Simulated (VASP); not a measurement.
# Rb2LiGaF6 (Fm-3m) in VASP: single point with PBE

Aim: the single point of Rb2LiGaF6 with PBE.

Everything below comes from runs of VASP 6.6.1. Logs are shortened: lines on timing, memory, paths and dates and some standing lists are left out, and cuts for length are marked.

### 1 The crystal as given

Symmetry: Fm-3m, No. 225, cubic system. The conventional cell has a = 8.330 Å, b = 8.330 Å, c = 8.330 Å, α = 90.00°, β = 90.00°, γ = 90.00°. Rb (site symmetry -43m) has 12 F at 2.95 Å as nearest neighbours. Li (site symmetry m-3m) is surrounded by 6 F at 2.22 Å. Ga (site symmetry m-3m) has 6 F at 1.95 Å as nearest neighbours. F (site symmetry 4mm) is surrounded by 1 Ga at 1.95 Å and 1 Li at 2.22 Å.

The cell comes from a database or a generator and needn't be the stable form of this composition.

### 2 Single point, PBE

Contents of INCAR:

```
ALGO = Normal ; EDIFF = 1E-6
ENCUT = 520 ; GGA = PE
ISIF = 2 ; ISMEAR = 0
LASPH = True ; LCHARG = False
LREAL = False ; LWAVE = False
NBANDS = 49 ; NELM = 100
PREC = Accurate ; SIGMA = 0.01
```

Contents of KPOINTS:

```
k-points
0
Gamma
  4 4 4
```

Contents of POSCAR:

```
Rb2LiGaF6
1.0
    0.0000000000      4.1650190000      4.1650190000
    4.1650190000      0.0000000000      4.1650190000
    4.1650190000      4.1650190000      0.0000000000
Rb Li Ga F
2 1 1 6
Direct
    0.2500000000      0.2500000000      0.2500000000
    0.7500000000      0.7500000000      0.7500000000
    0.5000000000      0.5000000000      0.5000000000
    0.0000000000      0.0000000000      0.0000000000
    0.2337950000      0.2337950000      0.7662050000
    0.2337950000      0.7662050000      0.7662050000
    0.7662050000      0.7662050000      0.2337950000
    0.2337950000      0.7662050000      0.2337950000
    0.7662050000      0.2337950000      0.7662050000
    0.7662050000      0.2337950000      0.2337950000
```

Potentials or basis: VASP PAW PBE potentials, release 64 (Rb_sv, Li_sv, Ga_d, F).

The run is started by

```console
> cat potpaw_PBE.64/Rb_sv/POTCAR potpaw_PBE.64/Li_sv/POTCAR potpaw_PBE.64/Ga_d/POTCAR potpaw_PBE.64/F/POTCAR > POTCAR
> mpirun -np 1 vasp_std > vasp.out
```

OUTCAR:

```text
EDIFF = 1E-6
   ENCUT = 520
   GGA = PE
   ISIF = 2
   ISMEAR = 0
   LASPH = True
   LREAL = False
   NELM = 100
   PREC = Accurate

 ion  position               nearest neighbor table
   1  0.250  0.250  0.250-   7 2.95   7 2.95   5 2.95   5 2.95   9 2.95   8 2.95  10 2.95   6 2.95
                             9 2.95   6 2.95   8 2.95  10 2.95   4 3.61   4 3.61   4 3.61   3 3.61
   2  0.750  0.750  0.750-   7 2.95   7 2.95   5 2.95   5 2.95   8 2.95  10 2.95   9 2.95   9 2.95
                            10 2.95   6 2.95   6 2.95   8 2.95   3 3.61   3 3.61   4 3.61   3 3.61
   3  0.500  0.500  0.500-   5 2.22   6 2.22   7 2.22   8 2.22   9 2.22  10 2.22   1 3.61   1 3.61
                             1 3.61   2 3.61   2 3.61   2 3.61   2 3.61   1 3.61
   4  0.000  0.000  0.000-   5 1.95   6 1.95   7 1.95   8 1.95   9 1.95  10 1.95   2 3.61   2 3.61
                             2 3.61   1 3.61   1 3.61   1 3.61   2 3.61   1 3.61
   5  0.234  0.234  0.766-   4 1.95   3 2.22   1 2.95   2 2.95   2 2.95   1 2.95
   6  0.234  0.766  0.766-   4 1.95   3 2.22   2 2.95   2 2.95   1 2.95   1 2.95
   7  0.766  0.766  0.234-   4 1.95   3 2.22   2 2.95   2 2.95   1 2.95   1 2.95
   8  0.234  0.766  0.234-   4 1.95   3 2.22   1 2.95   2 2.95   2 2.95   1 2.95
   9  0.766  0.234  0.766-   4 1.95   3 2.22   2 2.95   2 2.95   1 2.95   1 2.95
  10  0.766  0.234  0.234-   4 1.95   3 2.22   1 2.95   2 2.95   2 2.95   1 2.95

  LATTYP: Found a face centered cubic cell.
 ALAT       =     8.3300380000

  Lattice vectors:

 A1 = (   0.0000000000,   4.1650190000,   4.1650190000)
 A2 = (   4.1650190000,   0.0000000000,   4.1650190000)
 A3 = (   4.1650190000,   4.1650190000,   0.0000000000)

Analysis of symmetry for initial positions (statically):
=====================================================================
 Subroutine PRICEL returns:
 Original cell was already a primitive cell.

 Routine SETGRP: Setting up the symmetry group for a
 face centered cubic supercell.

 Subroutine GETGRP returns: Found 48 space group operations
 (whereof 48 operations were pure point group operations)
 out of a pool of 48 trial point group operations.

The static configuration has the point symmetry O_h .

Analysis of symmetry for dynamics (positions and initial velocities):
=====================================================================
 Subroutine PRICEL returns:
 Original cell was already a primitive cell.

 Routine SETGRP: Setting up the symmetry group for a
 face centered cubic supercell.

 Subroutine GETGRP returns: Found 48 space group operations
 (whereof 48 operations were pure point group operations)
 out of a pool of 48 trial point group operations.
[... 113 lines left out ...]
   EMIN   =  10.00;   EMAX   =-10.00  energy-range for DOS
   EFERMI =   0.00;   METHOD = LEGACY
   ISMEAR =     0;   SIGMA  =   0.01  broadening in eV -4-tet -1-fermi 0-gaus
   EFERMI_NEDOS =   21; number of points for ismear=-14 and -15
   IALGO  =     38    algorithm
   IMIX   =      4    mixing-type and parameters
     AMIX     =   0.40;   BMIX     =  1.00
     AMIX_MAG =   1.60;   BMIX_MAG =  1.00
  volume/ion in A,a.u.               =      14.45        97.52
  Fermi-wavevector in a.u.,A,eV,Ry     =   1.321455  2.497188 23.759082  1.746243
  Thomas-Fermi vector in A             =   2.451208
   LORBIT       =      0    0 simple, 1 ext, 2 COOP (PROOUT), +10 PAW based schemes
   GGA     = PE    functional components
   LHFCALC =     F    Hartree Fock is set to
   AEXX    =    0.0000 exact exchange contribution
   IVDW    =     0    specifies the selected vdW correction
   LEPSILON=     F    determine dielectric tensor
   LRPA    =     F    only Hartree local field effects (RPA)
 non-spin polarized calculation
 Gauss-broadening in eV      SIGMA  =   0.01
  energy-cutoff  :      520.00
  volume of cell :      144.50
 maximum number of plane-waves:      3897
 NGX is ok and might be reduce to    48
   NGX = 21   NGY = 21   NGZ = 21

 number of electron      75.9999964 magnetization

 Free energy of the ion-electron system (eV)
  ---------------------------------------------------
  ext. energy  EPLUGINS =         0.00000000
  ---------------------------------------------------
  free energy    TOTEN  =       -45.64790000 eV

  energy without entropy =      -45.64790000  energy(sigma->0) =      -45.64790000

 E-fermi :  -1.8834     XC(G=0):  -9.3767

 val. band max:       -1.9809856391   @ k =   0.0000   0.0000   0.0000
 cond. band min:       3.9860377490   @ k =   0.0000   0.0000   0.0000
 fundamental gap:      5.9670233881
 Fermi energy:        -1.8834230246

 k-point     1 :       0.0000    0.0000    0.0000
  band No.  band energies     occupation
      1     -44.1008      2.00000
      2     -24.1033      2.00000
      3     -23.9586      2.00000
      4     -22.0084      2.00000
      5     -21.6008      2.00000
      6     -21.6008      2.00000
[... 405 lines left out ...]
     48      10.7114      0.00000
     49      10.9485      0.00000

------------------------ aborting loop because EDIFF is reached ----------------------------------------

  FORCE on cell =-STRESS in cart. coord.  units (eV):
  Direction    XX          YY          ZZ          XY          YZ          ZX
  --------------------------------------------------------------------------------------
  -------------------------------------------------------------------------------------
  Total        0.0622219      0.0622219      0.0622219     -0.0000000     -0.0000000      0.0000000
  in kB        0.6898794      0.6898794      0.6898794     -0.0000000     -0.0000000      0.0000000
  external PRESSURE =       0.6898794 kB  Pullay stress =       0.0000000 kB

 VOLUME and BASIS-vectors are now :
 -----------------------------------------------------------------------------
  energy-cutoff  :      520.00
  volume of cell :      144.50
      direct lattice vectors                 reciprocal lattice vectors
     0.000000000  4.165019000  4.165019000    -0.120047472  0.120047472  0.120047472
     4.165019000  0.000000000  4.165019000     0.120047472 -0.120047472  0.120047472
     4.165019000  4.165019000  0.000000000     0.120047472  0.120047472 -0.120047472

 POSITION                                       TOTAL-FORCE (eV/Angst)
 -----------------------------------------------------------------------------------
      2.08251      2.08251      2.08251         0.000000      0.000000      0.000000
      6.24753      6.24753      6.24753         0.000000      0.000000      0.000000
      4.16502      4.16502      4.16502         0.000000      0.000000      0.000000
      0.00000      0.00000      0.00000         0.000000      0.000000      0.000000
      4.16502      4.16502      1.94752         0.000000      0.000000      0.051731
      6.38252      4.16502      4.16502        -0.051731      0.000000      0.000000
      4.16502      4.16502      6.38252         0.000000      0.000000     -0.051731
      4.16502      1.94752      4.16502         0.000000      0.051731      0.000000
      4.16502      6.38252      4.16502         0.000000     -0.051731      0.000000
      1.94752      4.16502      4.16502         0.051731      0.000000      0.000000
 -----------------------------------------------------------------------------------
    total drift:                                0.000000      0.000000      0.000000

  FREE ENERGIE OF THE ION-ELECTRON SYSTEM (eV)
  ---------------------------------------------------
  free  energy   TOTEN  =       -45.6478999988 eV

  energy  without entropy=      -45.6478999988  energy(sigma->0) =      -45.64790000
```

OSZICAR:

```text
N       E                     dE             d eps       ncg     rms          rms(c)
DAV:   1     0.829546541050E+03    0.82955E+03   -0.38133E+04   928   0.189E+03
DAV:   2     0.562548338103E+02   -0.77329E+03   -0.73092E+03   952   0.557E+02
DAV:   3    -0.422575781841E+02   -0.98512E+02   -0.97658E+02   920   0.167E+02
DAV:   4    -0.500546260123E+02   -0.77970E+01   -0.77714E+01  1413   0.393E+01
DAV:   5    -0.502535695746E+02   -0.19894E+00   -0.19868E+00  1111   0.500E+00    0.128E+01
DAV:   6    -0.456609974458E+02    0.45926E+01   -0.16577E+01  1165   0.358E+01    0.568E+00
DAV:   7    -0.456727496165E+02   -0.11752E-01   -0.12890E+00   975   0.541E+00    0.318E+00
DAV:   8    -0.456497127880E+02    0.23037E-01   -0.24851E-01  1061   0.311E+00    0.706E-01
DAV:   9    -0.456467769336E+02    0.29359E-02   -0.41147E-02  1287   0.134E+00    0.225E-01
DAV:  10    -0.456477797932E+02   -0.10029E-02   -0.59409E-03  1015   0.412E-01    0.403E-02
DAV:  11    -0.456478874160E+02   -0.10762E-03   -0.51904E-04  1191   0.123E-01    0.225E-02
DAV:  12    -0.456478990044E+02   -0.11588E-04   -0.51445E-05  1111   0.533E-02    0.570E-03
DAV:  13    -0.456479000071E+02   -0.10027E-05   -0.75674E-06  1038   0.159E-02    0.142E-03
DAV:  14    -0.456478999988E+02    0.82100E-08   -0.55466E-07   662   0.500E-03
   1 F= -.45647900E+02 E0= -.45647900E+02  d E =-.121301E-44
```

Run time: 79 s. Hardware: 1 thread of Intel Xeon Platinum 8488C (Sapphire Rapids), shared host; peak memory 0.33 GiB.

Results:

```
Free energy            : -45.6479 eV
Largest force          : 0.052 eV/Å
Band gap on the k mesh : 5.97 eV, direct
```

Forces on the atoms (eV/Å):
```
Rb   0.000  0.000  0.000
Rb   0.000  0.000  0.000
Li   0.000  0.000  0.000
Ga   0.000  0.000  0.000
F    0.000  0.000  0.052
F   -0.052  0.000  0.000
F    0.000  0.000 -0.052
F    0.000  0.052  0.000
F    0.000 -0.052  0.000
F    0.052  0.000  0.000
```

Caveat: the cutoff is under 1.25 times the usual one of these potentials, so pressure, stress and relaxed cells hold a basis-set (Pulay) error.
